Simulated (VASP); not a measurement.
Set up this calculation in VASP 6.6.1, as the native input.

* Task: relaxation of cell and atoms
* Functional: PBEsol
* Potentials or basis: VASP PAW PBE potentials, release 64 (La, Sb)
* Cutoff: 600 eV
* k mesh: 9 × 9 × 9
* Occupations: methfessel-paxton, width 0.1 eV
* Spin: no spin polarisation
* Dipole correction: no
* Further INCAR settings: ALGO = Normal; EDIFF = 1e-07; IBRION = 2; EDIFFG = -0.05; NSW = 100; ISIF = 3

The structure of LaSb lies in POSCAR:

```
LaSb
1.0
    0.0000000000      3.2450000000      3.2450000000
    3.2450000000      0.0000000000      3.2450000000
    3.2450000000      3.2450000000      0.0000000000
La Sb
1 1
Direct
    0.0000000000      0.0000000000      0.0000000000
    0.5000000000      0.5000000000      0.5000000000
```

One way to write it, as run:

INCAR

```
  PREC = Accurate
  ENCUT = 600
  EDIFF = 1E-7
  ISMEAR = 1
  SIGMA = 0.1
  LREAL = False
  LASPH = True
  NELM = 60
  ALGO = Normal
  ISIF = 3
  LWAVE = False
  LCHARG = False
  GGA = PS
  IBRION = 2
  NSW = 100
  EDIFFG = -0.05
```

KPOINTS

```
Automatic mesh
0
Gamma
  9 9 9
```

Potentials or basis: VASP PAW PBE potentials, release 64 (La, Sb).

The run is started by

```sh
$ cat potpaw_PBE.64/La/POTCAR potpaw_PBE.64/Sb/POTCAR > POTCAR
$ mpirun -np 1 vasp_std > vasp.out
```

Results of the run:

| Property | Result |
| --- | --- |
| Relaxed volume | 33.57 Å³/atom |
| Relaxed cell | a = 4.562 Å, b = 4.562 Å, c = 4.562 Å, α = 60.00°, β = 60.00°, γ = 60.00° |
| Space group after relaxing (to 0.1 Å) | Fm-3m (No. 225) |
| Energy gained by relaxing | 1.9 meV/atom |
| Ionic steps | 3 |
| Pressure after relaxing | 0.0 GPa |
| Band gap on the k mesh | zero (bands 8 and 9 overlap by 0.51 eV) |

Caveat: the PAW data sets were made with another functional, which shifts forces and pressure a little; spin-orbit coupling is left out, which moves the levels of the heavy elements.

Wall time 3.9 min on 1 thread of Intel Xeon 8259CL, on a shared host, peak memory 0.29 GiB.
